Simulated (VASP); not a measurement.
# SrTl (Pm-3m) in VASP: notebook, part 2 of 2

VASP 6.6.1. Earlier steps stand in the parts before.

## Step 5: Relaxation of cell and atoms, PBEsol

This run uses another cell than the first one, of 32.77 Å³/atom.

The input, INCAR:

```
  PREC = Accurate
  ENCUT = 600
  EDIFF = 1E-6
  ISMEAR = -1
  SIGMA = 0.1
  LREAL = False
  LASPH = True
  NELM = 80
  ALGO = Normal
  ISIF = 3
  LWAVE = False
  LCHARG = False
  GGA = PS
  IBRION = 2
  NSW = 100
  EDIFFG = -0.002
```

The input, KPOINTS:

```
Automatic mesh
0
Gamma
  12 12 12
  0.5 0.5 0.5
```

The input, POSCAR:

```
SrTl
1.0
    4.0320000000      0.0000000000      0.0000000000
    0.0000000000      4.0320000000      0.0000000000
    0.0000000000      0.0000000000      4.0320000000
Sr Tl
1 1
Direct
    0.0000000000      0.0000000000      0.0000000000
    0.5000000000      0.5000000000      0.5000000000
```

Potentials or basis: VASP PAW PBE potentials, release 64 (Sr_sv, Tl_d).

Run with:

```console
$ cat potpaw_PBE.64/Sr_sv/POTCAR potpaw_PBE.64/Tl_d/POTCAR > POTCAR
$ mpirun -np 1 vasp_std > vasp.out
```

OUTCAR:

```text
PREC = Accurate
   ENCUT = 600
   EDIFF = 1E-6
   ISMEAR = -1
   LREAL = False
   LASPH = True
   NELM = 80
   ISIF = 3
   GGA = PS
   IBRION = 2
   NSW = 100
   EDIFFG = -0.002

 ion  position               nearest neighbor table
   1  0.000  0.000  0.000-   2 3.49   2 3.49   2 3.49   2 3.49   2 3.49   2 3.49   2 3.49   2 3.49

   2  0.500  0.500  0.500-   1 3.49   1 3.49   1 3.49   1 3.49   1 3.49   1 3.49   1 3.49   1 3.49

  LATTYP: Found a simple cubic cell.
 ALAT       =     4.0320000000

  Lattice vectors:

 A1 = (   4.0320000000,   0.0000000000,   0.0000000000)
 A2 = (   0.0000000000,   4.0320000000,   0.0000000000)
 A3 = (   0.0000000000,   0.0000000000,   4.0320000000)

Analysis of symmetry for initial positions (statically):
=====================================================================
 Subroutine PRICEL returns:
 Original cell was already a primitive cell.

 Routine SETGRP: Setting up the symmetry group for a
 simple cubic supercell.

 Subroutine GETGRP returns: Found 48 space group operations
 (whereof 48 operations were pure point group operations)
 out of a pool of 48 trial point group operations.

The static configuration has the point symmetry O_h .

Analysis of symmetry for dynamics (positions and initial velocities):
=====================================================================
 Subroutine PRICEL returns:
 Original cell was already a primitive cell.

 Routine SETGRP: Setting up the symmetry group for a
 simple cubic supercell.

 Subroutine GETGRP returns: Found 48 space group operations
 (whereof 48 operations were pure point group operations)
 out of a pool of 48 trial point group operations.

The dynamic configuration has the point symmetry O_h .

 Subroutine INISYM returns: Found 48 space group operations
 (whereof 48 operations are pure point group operations),
 and found     1 'primitive' translations

----------------------------------------------------------------------------------------

                                     Primitive cell

  volume of cell :      65.5483

  direct lattice vectors                    reciprocal lattice vectors
     4.032000000  0.000000000  0.000000000     0.248015873  0.000000000  0.000000000
     0.000000000  4.032000000  0.000000000     0.000000000  0.248015873  0.000000000
     0.000000000  0.000000000  4.032000000     0.000000000  0.000000000  0.248015873

  length of vectors
     4.032000000  4.032000000  4.032000000     0.248015873  0.248015873  0.248015873

  position of ions in fractional coordinates (direct lattice)
     0.000000000  0.000000000  0.000000000
     0.500000000  0.500000000  0.500000000

  ion indices of the primitive-cell ions
   primitive index   ion index
                 1           1
                 2           2

----------------------------------------------------------------------------------------

 KPOINTS: Automatic mesh

Automatic generation of k-mesh.
 Grid dimensions read from file:
 generate k-points for:   12   12   12

 Generating k-lattice:

  Cartesian coordinates                     Fractional coordinates (reciprocal lattice)
     0.020667989  0.000000000  0.000000000     0.083333333  0.000000000  0.000000000
     0.000000000  0.020667989  0.000000000     0.000000000  0.083333333  0.000000000
[... 47 lines left out ...]
   NGXF,Y,Z  is equivalent  to a cutoff of  26.39, 26.39, 26.39 a.u.
 SYSTEM =  unknown system
   PREC   = accura    normal or accurate (medium, high low for compatibility)
   ISTART =      0    job   : 0-new  1-cont  2-samecut
   ICHARG =      2    charge: 1-file 2-atom 10-const
   ISPIN  =      1    spin polarized calculation?
   LNONCOLLINEAR =      F non collinear calculations
   LSORBIT =      F    spin-orbit coupling
   LASPH  =      T    aspherical Exc in radial PAW
   ENCUT  =  600.0 eV  44.10 Ry    6.64 a.u.   8.05  8.05  8.05*2*pi/ulx,y,z
   NELM   =     80;   NELMIN=  2; NELMDL= -5     # of ELM steps
   EDIFF  = 0.1E-05   stopping-criterion for ELM
   LREAL  =      F    real-space projection
   EDIFFG = -.2E-02   stopping-criterion for IOM
   NSW    =    100    number of steps for IOM
   IBRION =      2    ionic relax: 0-MD 1-quasi-New 2-CG
   NFREE  =      1    steps in history (QN), initial steepest desc. (CG)
   ISIF   =      3    stress and relaxation
   ISYM   =      2    0-nonsym 1-usesym 2-fastsym
   POTIM  = 0.5000    time-step for ionic-motion
   TEBEG  =    0.0;   TEEND  =   0.0 temperature during run
   PSTRESS=    0.0 pullay stress
   NELECT =      23.0000    total number of electrons
   NUPDOWN=      -1.0000    fix difference up-down
   EMIN   =  10.00;   EMAX   =-10.00  energy-range for DOS
   EFERMI =   0.00;   METHOD = LEGACY
   ISMEAR =    -1;   SIGMA  =   0.10  broadening in eV -4-tet -1-fermi 0-gaus
   EFERMI_NEDOS =   21; number of points for ismear=-14 and -15
   IALGO  =     38    algorithm
   IMIX   =      4    mixing-type and parameters
     AMIX     =   0.40;   BMIX     =  1.00
     AMIX_MAG =   1.60;   BMIX_MAG =  1.00
  volume/ion in A,a.u.               =      32.77       221.17
  Fermi-wavevector in a.u.,A,eV,Ry     =   1.154685  2.182039 18.140618  1.333298
  Thomas-Fermi vector in A             =   2.291320
   LORBIT       =      0    0 simple, 1 ext, 2 COOP (PROOUT), +10 PAW based schemes
   GGA     = PS    functional components
   LHFCALC =     F    Hartree Fock is set to
   AEXX    =    0.0000 exact exchange contribution
   IVDW    =     0    specifies the selected vdW correction
   LEPSILON=     F    determine dielectric tensor
   LRPA    =     F    only Hartree local field effects (RPA)
 conjugate gradient relaxation of ions
 non-spin polarized calculation
  energy-cutoff  :      600.00
  volume of cell :       65.55
 maximum number of plane-waves:      2230
   NGX = 17   NGY = 17   NGZ = 17

--------------------------------------- Ionic step        1  -------------------------------------------

 number of electron      23.0000003 magnetization

 Free energy of the ion-electron system (eV)
  ---------------------------------------------------
  ext. energy  EPLUGINS =         0.00000000
  ---------------------------------------------------
  free energy    TOTEN  =        -5.43530828 eV

  energy without entropy =       -5.40278780  energy(sigma->0) =       -5.41904804

------------------------ aborting loop because EDIFF is reached ----------------------------------------

  FORCE on cell =-STRESS in cart. coord.  units (eV):
  Direction    XX          YY          ZZ          XY          YZ          ZX
  --------------------------------------------------------------------------------------
  -------------------------------------------------------------------------------------
  Total       -0.0734412     -0.0734412     -0.0734412      0.0000000      0.0000000     -0.0000000
  in kB       -1.7951016     -1.7951016     -1.7951016      0.0000000      0.0000000     -0.0000000
  external PRESSURE =      -1.7951016 kB  Pullay stress =       0.0000000 kB
[... 59 lines left out ...]
--------------------------------------- Ionic step        3  -------------------------------------------

 number of electron      23.0000003 magnetization

 Free energy of the ion-electron system (eV)
  ---------------------------------------------------
  ext. energy  EPLUGINS =         0.00000000
  ---------------------------------------------------
  free energy    TOTEN  =        -5.43554172 eV

  energy without entropy =       -5.40315821  energy(sigma->0) =       -5.41934997

 E-fermi :   4.3596     XC(G=0):  -9.4794

 val. band max:        4.2947743351   @ k =   0.4583   0.2917   0.0417
 cond. band min:       4.3691788707   @ k =   0.2917   0.2917   0.2917
 fundamental gap:      0.0744045356
 Fermi energy:         4.3595761331

 k-point     1 :       0.0417    0.0417    0.0417
  band No.  band energies     occupation
      1     -31.3388      2.00000
      2     -13.3154      2.00000
      3     -13.3134      2.00000
      4     -13.3134      2.00000
      5      -7.0691      2.00000
      6      -7.0691      2.00000
      7      -6.9521      2.00000
      8      -6.9521      2.00000
      9      -6.9502      2.00000
     10      -3.5225      2.00000
     11       5.5036      0.00002
     12       5.5036      0.00002
     13       6.7213      0.00000
     14       7.3194      0.00000
[... 401 lines left out ...]
      2     -13.4528      2.00000
      3     -13.3315      2.00000
      4     -13.3295      2.00000
      5      -7.0285      2.00000
      6      -6.9848      2.00000
      7      -6.9719      2.00000
      8      -6.9590      2.00000
      9      -6.9559      2.00000
     10      -2.5606      2.00000
     11       3.1175      1.99999
     12       5.2072      0.00042
     13       5.7098      0.00000
     14       6.6014      0.00000
     15       8.3399      0.00000

 [... further k-points ...]
[... 5 lines left out ...]
  --------------------------------------------------------------------------------------
  -------------------------------------------------------------------------------------
  Total        0.0018106      0.0018106      0.0018106      0.0000000      0.0000000     -0.0000000
  in kB        0.0445356      0.0445356      0.0445356      0.0000000      0.0000000     -0.0000000
  external PRESSURE =       0.0445356 kB  Pullay stress =       0.0000000 kB
[... 17 lines left out ...]
  FREE ENERGIE OF THE ION-ELECTRON SYSTEM (eV)
  ---------------------------------------------------
  free  energy   TOTEN  =        -5.4355417238 eV

  energy  without entropy=       -5.4031582113  energy(sigma->0) =       -5.41934997

 reached required accuracy - stopping structural energy minimisation
```

OSZICAR:

```text
N       E                     dE             d eps       ncg     rms          rms(c)
DAV:   1     0.123413369788E+03    0.12341E+03   -0.12843E+04  1680   0.157E+03
DAV:   2    -0.160526969653E+01   -0.12502E+03   -0.12389E+03  1995   0.299E+02
[... 20 lines left out ...]
DAV:   1    -0.543575434874E+01   -0.21697E-03   -0.44318E-03  1708   0.584E-01    0.914E-02
DAV:   2    -0.543557505567E+01    0.17929E-03   -0.53727E-04  2114   0.182E-01    0.352E-02
DAV:   3    -0.543553788405E+01    0.37172E-04   -0.92993E-05  2195   0.786E-02    0.218E-02
DAV:   4    -0.543553840122E+01   -0.51717E-06   -0.18050E-05  2631   0.173E-02    0.196E-02
DAV:   5    -0.543554081363E+01   -0.24124E-05   -0.14937E-06  1516   0.818E-03    0.663E-03
DAV:   6    -0.543554172379E+01   -0.91016E-06   -0.16826E-06  1947   0.597E-03
   3 F= -.54355417E+01 E0= -.54193500E+01  d E =-.233448E-03
```

CONTCAR:

```text
SrTl
   1.00000000000000
     4.0235122518266735    0.0000000000000000   -0.0000000000000000
     0.0000000000000000    4.0235122518266735   -0.0000000000000000
    -0.0000000000000000    0.0000000000000000    4.0235122518266735
  Sr              Tl
     1     1
Direct
     0.0000000000000000    0.0000000000000000    0.0000000000000000
     0.5000000000000000    0.5000000000000000    0.5000000000000000

  0.00000000E+00  0.00000000E+00  0.00000000E+00
  0.00000000E+00  0.00000000E+00  0.00000000E+00
```

It took 33 s on 1 thread of Intel Xeon 6975P-C (Granite Rapids), shared host; peak memory 0.23 GiB.

What came out:

```
Free energy                           : -5.4355 eV
Relaxed volume                        : 32.57 Å³/atom
Relaxed cell                          : a = 4.024 Å, b = 4.024 Å, c = 4.024 Å, α = 90.00°, β = 90.00°, γ = 90.00°
Space group after relaxing (to 0.1 Å) : Pm-3m (No. 221)
Energy gained by relaxing             : 0.1 meV/atom
Ionic steps                           : 3
Pressure after relaxing               : 0.0 GPa
Band gap on the k mesh                : zero (an odd number of electrons rules out a gap without spin polarisation)
```

Step by step:
```
step  energy change (eV)  largest force (eV/Å)  pressure (GPa)  volume (Å³)
   1              0.0000                0.0000           -0.18        65.55
   2             -0.0002                0.0000           -0.03        65.20
   3             -0.0002                0.0000            0.00        65.14
```

Final structure:
```
CELL_PARAMETERS angstrom
4.02351 0.00000 0.00000
0.00000 4.02351 0.00000
0.00000 0.00000 4.02351
ATOMIC_POSITIONS crystal
Sr 0.00000 0.00000 0.00000
Tl 0.50000 0.50000 0.50000
```

Caveat: the PAW data sets were made with another functional, which shifts forces and pressure a little; spin-orbit coupling is left out, which moves the levels of the heavy elements.

## Step 6: Overview

```csv
task,cell,k mesh,cutoff (eV),gap on the mesh (eV),pressure (GPa),relaxed volume (Å³/atom)
single point,"a = 4.019 Å, 2 atoms",12 × 12 × 12,520,none,0.0,-
single point,"a = 4.021 Å, 2 atoms","12 × 12 × 12, shifted",520,none,0.0,-
relaxation of cell and atoms,"relaxed from a = 4.032 Å, 2 atoms",12 × 12 × 12,600,none,0.0,32.52
relaxation of cell and atoms,"relaxed from a = 4.032 Å, 2 atoms","12 × 12 × 12, shifted",600,none,0.0,32.57
```

Alike in all rows: level PBEsol; potentials or basis VASP PAW PBE potentials, release 64 (Sr_sv, Tl_d); no spin polarisation; smearing fermi-dirac 0.1 eV.

Caveats: the PAW data sets were made with another functional, which shifts forces and pressure a little; spin-orbit coupling is left out, which moves the levels of the heavy elements.

Total energies depend on the potentials used, so only differences within one code and one set of settings carry meaning.
